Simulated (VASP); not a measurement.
# ScF3 (Pm-3m) in VASP: single point with LDA

Aim: the single point of ScF3 with LDA.

Program: VASP 6.6.1. These are calculated values, not measurements. Logs are shortened: lines on timing, memory, paths and dates and some standing lists are left out, and cuts for length are marked.

## Step 1: Starting point

Symmetry: Pm-3m, No. 221, cubic system. The conventional cell has a = 3.763 Å, b = 3.763 Å, c = 3.763 Å, α = 90.00°, β = 90.00°, γ = 90.00°. Sc (site symmetry m-3m) has 6 F at 1.88 Å as nearest neighbours. Around F (site symmetry 4/mmm) lie 2 Sc at 1.88 Å.

## Step 2: Single point, LDA

File INCAR:

```
SYSTEM = ScF3
PREC     = Accurate       ! precision mode
ENCUT    = 520            ! plane-wave cutoff, eV
EDIFF    = 1E-7           ! SCF threshold, eV
ISMEAR   = 0              ! smearing method
SIGMA    = 0.01           ! smearing width, eV
LREAL    = .False.        ! projectors in reciprocal space
LASPH    = .True.         ! aspherical terms in the spheres
NELM     = 80             ! most SCF steps
ALGO     = Normal         ! electronic algorithm
ISIF     = 2              ! what is computed and relaxed
LWAVE    = .False.        ! write WAVECAR
LCHARG   = .False.        ! write CHGCAR
NBANDS   = 24             ! bands
```

File KPOINTS:

```
regular mesh
0
Gamma
  6 6 6
  0 0 0
```

File POSCAR:

```
ScF3
1.0
    3.7633960317      0.0000000000      0.0000000000
    0.0000000000      3.7633960317      0.0000000000
    0.0000000000      0.0000000000      3.7633960317
Sc F
1 3
Direct
    0.0000000000      0.0000000000      0.0000000000
    0.5000000000      0.0000000000      0.0000000000
    0.0000000000      0.5000000000      0.0000000000
    0.0000000000      0.0000000000      0.5000000000
```

Potentials or basis: VASP PAW LDA potentials, release 64 (Sc_sv, F).

Started as:

```console
cat potpaw_LDA.64/Sc_sv/POTCAR potpaw_LDA.64/F/POTCAR > POTCAR
mpirun -np 1 vasp_std > vasp.out
```

OUTCAR:

```text
SYSTEM = ScF3
   PREC = Accurate
   ENCUT = 520
   EDIFF = 1E-7
   ISMEAR = 0
   LREAL = .False.
   LASPH = .True.
   NELM = 80
   ISIF = 2

 ion  position               nearest neighbor table
   1  0.000  0.000  0.000-   2 1.88   3 1.88   4 1.88   4 1.88   3 1.88   2 1.88
   2  0.500  0.000  0.000-   1 1.88   1 1.88
   3  0.000  0.500  0.000-   1 1.88   1 1.88
   4  0.000  0.000  0.500-   1 1.88   1 1.88

  LATTYP: Found a simple cubic cell.
 ALAT       =     3.7633960317

  Lattice vectors:

 A1 = (   3.7633960317,   0.0000000000,   0.0000000000)
 A2 = (   0.0000000000,   3.7633960317,   0.0000000000)
 A3 = (   0.0000000000,   0.0000000000,   3.7633960317)

Analysis of symmetry for initial positions (statically):
=====================================================================
 Subroutine PRICEL returns:
 Original cell was already a primitive cell.

 Routine SETGRP: Setting up the symmetry group for a
 simple cubic supercell.

 Subroutine GETGRP returns: Found 48 space group operations
 (whereof 48 operations were pure point group operations)
 out of a pool of 48 trial point group operations.

The static configuration has the point symmetry O_h .

Analysis of symmetry for dynamics (positions and initial velocities):
=====================================================================
 Subroutine PRICEL returns:
 Original cell was already a primitive cell.

 Routine SETGRP: Setting up the symmetry group for a
 simple cubic supercell.

 Subroutine GETGRP returns: Found 48 space group operations
 (whereof 48 operations were pure point group operations)
 out of a pool of 48 trial point group operations.

The dynamic configuration has the point symmetry O_h .

 Subroutine INISYM returns: Found 48 space group operations
 (whereof 48 operations are pure point group operations),
 and found     1 'primitive' translations

----------------------------------------------------------------------------------------

                                     Primitive cell

  volume of cell :      53.3015

  direct lattice vectors                    reciprocal lattice vectors
     3.763396032  0.000000000  0.000000000     0.265717451  0.000000000  0.000000000
     0.000000000  3.763396032  0.000000000     0.000000000  0.265717451  0.000000000
     0.000000000  0.000000000  3.763396032     0.000000000  0.000000000  0.265717451

  length of vectors
     3.763396032  3.763396032  3.763396032     0.265717451  0.265717451  0.265717451
[... 80 lines left out ...]
   EDIFF  = 0.1E-06   stopping-criterion for ELM
   LREAL  =      F    real-space projection
   EDIFFG = 0.1E-05   stopping-criterion for IOM
   NSW    =      0    number of steps for IOM
   IBRION =     -1    ionic relax: 0-MD 1-quasi-New 2-CG
   NFREE  =      0    steps in history (QN), initial steepest desc. (CG)
   ISIF   =      2    stress and relaxation
   ISYM   =      2    0-nonsym 1-usesym 2-fastsym
   POTIM  = 0.5000    time-step for ionic-motion
   TEBEG  =    0.0;   TEEND  =   0.0 temperature during run
   PSTRESS=    0.0 pullay stress
   NELECT =      32.0000    total number of electrons
   NUPDOWN=      -1.0000    fix difference up-down
   EMIN   =  10.00;   EMAX   =-10.00  energy-range for DOS
   EFERMI =   0.00;   METHOD = LEGACY
   ISMEAR =     0;   SIGMA  =   0.01  broadening in eV -4-tet -1-fermi 0-gaus
   EFERMI_NEDOS =   21; number of points for ismear=-14 and -15
   IALGO  =     38    algorithm
   IMIX   =      4    mixing-type and parameters
     AMIX     =   0.40;   BMIX     =  1.00
     AMIX_MAG =   1.60;   BMIX_MAG =  1.00
  volume/ion in A,a.u.               =      13.33        89.92
  Fermi-wavevector in a.u.,A,eV,Ry     =   1.381057  2.609819 25.950639  1.907318
  Thomas-Fermi vector in A             =   2.505877
   LORBIT       =      0    0 simple, 1 ext, 2 COOP (PROOUT), +10 PAW based schemes
   GGA     = CA    functional components
   LHFCALC =     F    Hartree Fock is set to
   AEXX    =    0.0000 exact exchange contribution
   IVDW    =     0    specifies the selected vdW correction
   LEPSILON=     F    determine dielectric tensor
   LRPA    =     F    only Hartree local field effects (RPA)
 non-spin polarized calculation
 Gauss-broadening in eV      SIGMA  =   0.01
  energy-cutoff  :      520.00
  volume of cell :       53.30
 maximum number of plane-waves:      1472
 NGX is ok and might be reduce to    28
   NGX = 13   NGY = 13   NGZ = 13

 number of electron      31.9999959 magnetization

 Free energy of the ion-electron system (eV)
  ---------------------------------------------------
  ext. energy  EPLUGINS =         0.00000000
  ---------------------------------------------------
  free energy    TOTEN  =       -28.86886858 eV

  energy without entropy =      -28.86886858  energy(sigma->0) =      -28.86886858

 E-fermi :  -2.7086     XC(G=0):  -9.7614

 val. band max:       -2.8784081251   @ k =   0.5000   0.5000   0.5000
 cond. band min:       4.2318376795   @ k =   0.0000   0.0000   0.0000
 fundamental gap:      7.1102458046
 Fermi energy:        -2.7086293391

 k-point     1 :       0.0000    0.0000    0.0000
  band No.  band energies     occupation
      1     -46.8956      2.00000
      2     -26.1658      2.00000
      3     -26.1658      2.00000
      4     -26.1658      2.00000
      5     -22.9098      2.00000
      6     -22.6461      2.00000
[... 529 lines left out ...]
     23      13.4115      0.00000
     24      13.4115      0.00000

------------------------ aborting loop because EDIFF is reached ----------------------------------------

  FORCE on cell =-STRESS in cart. coord.  units (eV):
  Direction    XX          YY          ZZ          XY          YZ          ZX
  --------------------------------------------------------------------------------------
  -------------------------------------------------------------------------------------
  Total        8.7885989      8.7885989      8.7885989      0.0000000      0.0000000      0.0000000
  in kB      264.1742357    264.1742357    264.1742357      0.0000000      0.0000000      0.0000000
  external PRESSURE =     264.1742357 kB  Pullay stress =       0.0000000 kB

 VOLUME and BASIS-vectors are now :
 -----------------------------------------------------------------------------
  energy-cutoff  :      520.00
  volume of cell :       53.30
      direct lattice vectors                 reciprocal lattice vectors
     3.763396032  0.000000000  0.000000000     0.265717451  0.000000000  0.000000000
     0.000000000  3.763396032  0.000000000     0.000000000  0.265717451  0.000000000
     0.000000000  0.000000000  3.763396032     0.000000000  0.000000000  0.265717451

 POSITION                                       TOTAL-FORCE (eV/Angst)
 -----------------------------------------------------------------------------------
      0.00000      0.00000      0.00000         0.000000      0.000000      0.000000
      1.88170      0.00000      0.00000         0.000000      0.000000      0.000000
      0.00000      1.88170      0.00000         0.000000      0.000000      0.000000
      0.00000      0.00000      1.88170         0.000000      0.000000      0.000000
 -----------------------------------------------------------------------------------
    total drift:                               -0.000000      0.000000     -0.000000

  FREE ENERGIE OF THE ION-ELECTRON SYSTEM (eV)
  ---------------------------------------------------
  free  energy   TOTEN  =       -28.8688685823 eV

  energy  without entropy=      -28.8688685823  energy(sigma->0) =      -28.86886858
```

OSZICAR:

```text
N       E                     dE             d eps       ncg     rms          rms(c)
DAV:   1     0.394704283262E+03    0.39470E+03   -0.15587E+04   992   0.144E+03
DAV:   2    -0.207498041569E+00   -0.39491E+03   -0.36649E+03  1232   0.449E+02
DAV:   3    -0.323214204249E+02   -0.32114E+02   -0.31777E+02  1384   0.154E+02
DAV:   4    -0.328071431058E+02   -0.48572E+00   -0.48516E+00  1168   0.174E+01
DAV:   5    -0.328237706761E+02   -0.16628E-01   -0.16627E-01  1312   0.341E+00    0.236E+01
DAV:   6    -0.289508032229E+02    0.38730E+01   -0.10989E+01  1480   0.471E+01    0.120E+01
DAV:   7    -0.289082432397E+02    0.42560E-01   -0.71971E-01  1056   0.594E+00    0.665E+00
DAV:   8    -0.288755345210E+02    0.32709E-01   -0.15513E-01  1480   0.373E+00    0.876E-01
DAV:   9    -0.288692088565E+02    0.63257E-02   -0.13100E-02  1424   0.979E-01    0.307E-01
DAV:  10    -0.288687743968E+02    0.43446E-03   -0.50640E-03  1264   0.620E-01    0.774E-02
DAV:  11    -0.288689572221E+02   -0.18283E-03   -0.68608E-04  1288   0.373E-01    0.778E-02
DAV:  12    -0.288688799394E+02    0.77283E-04   -0.58124E-04  1320   0.307E-01    0.249E-02
DAV:  13    -0.288688690569E+02    0.10882E-04   -0.30047E-05  1448   0.760E-02    0.739E-03
DAV:  14    -0.288688685650E+02    0.49187E-06   -0.40590E-06  1488   0.245E-02    0.103E-03
DAV:  15    -0.288688685823E+02   -0.17266E-07   -0.14200E-07   800   0.514E-03
   1 F= -.28868869E+02 E0= -.28868869E+02  d E =-.513973-129
```

stdout:

```text
POSCAR found type information on POSCAR ScF
 POSCAR found :  2 types and       4 ions
 scaLAPACK will be used
 LDA part: xc-table for (Slater(with rela. corr.)+CA(PZ))
 , standard interpolation
 POSCAR, INCAR and KPOINTS ok, starting setup
 FFT: planning ... GRIDC
 FFT: planning ... GRID_SOFT
 FFT: planning ... GRID
 WAVECAR not read
 entering main loop
```

It took 21 s on 1 thread of Intel Xeon Platinum 8375C at 2.90GHz (Ice Lake), shared host; peak memory 0.15 GiB.

What came out:

- Free energy: -28.8689 eV
- Pressure: 26.4 GPa
- Band gap on the k mesh: 7.11 eV, indirect (least direct gap 7.56 eV)

Caveat: so large a pressure means that the cell lies far from this level's equilibrium, or that cutoff or potentials fall short. A hybrid or GW would open this gap; LDA tends to underestimate it.
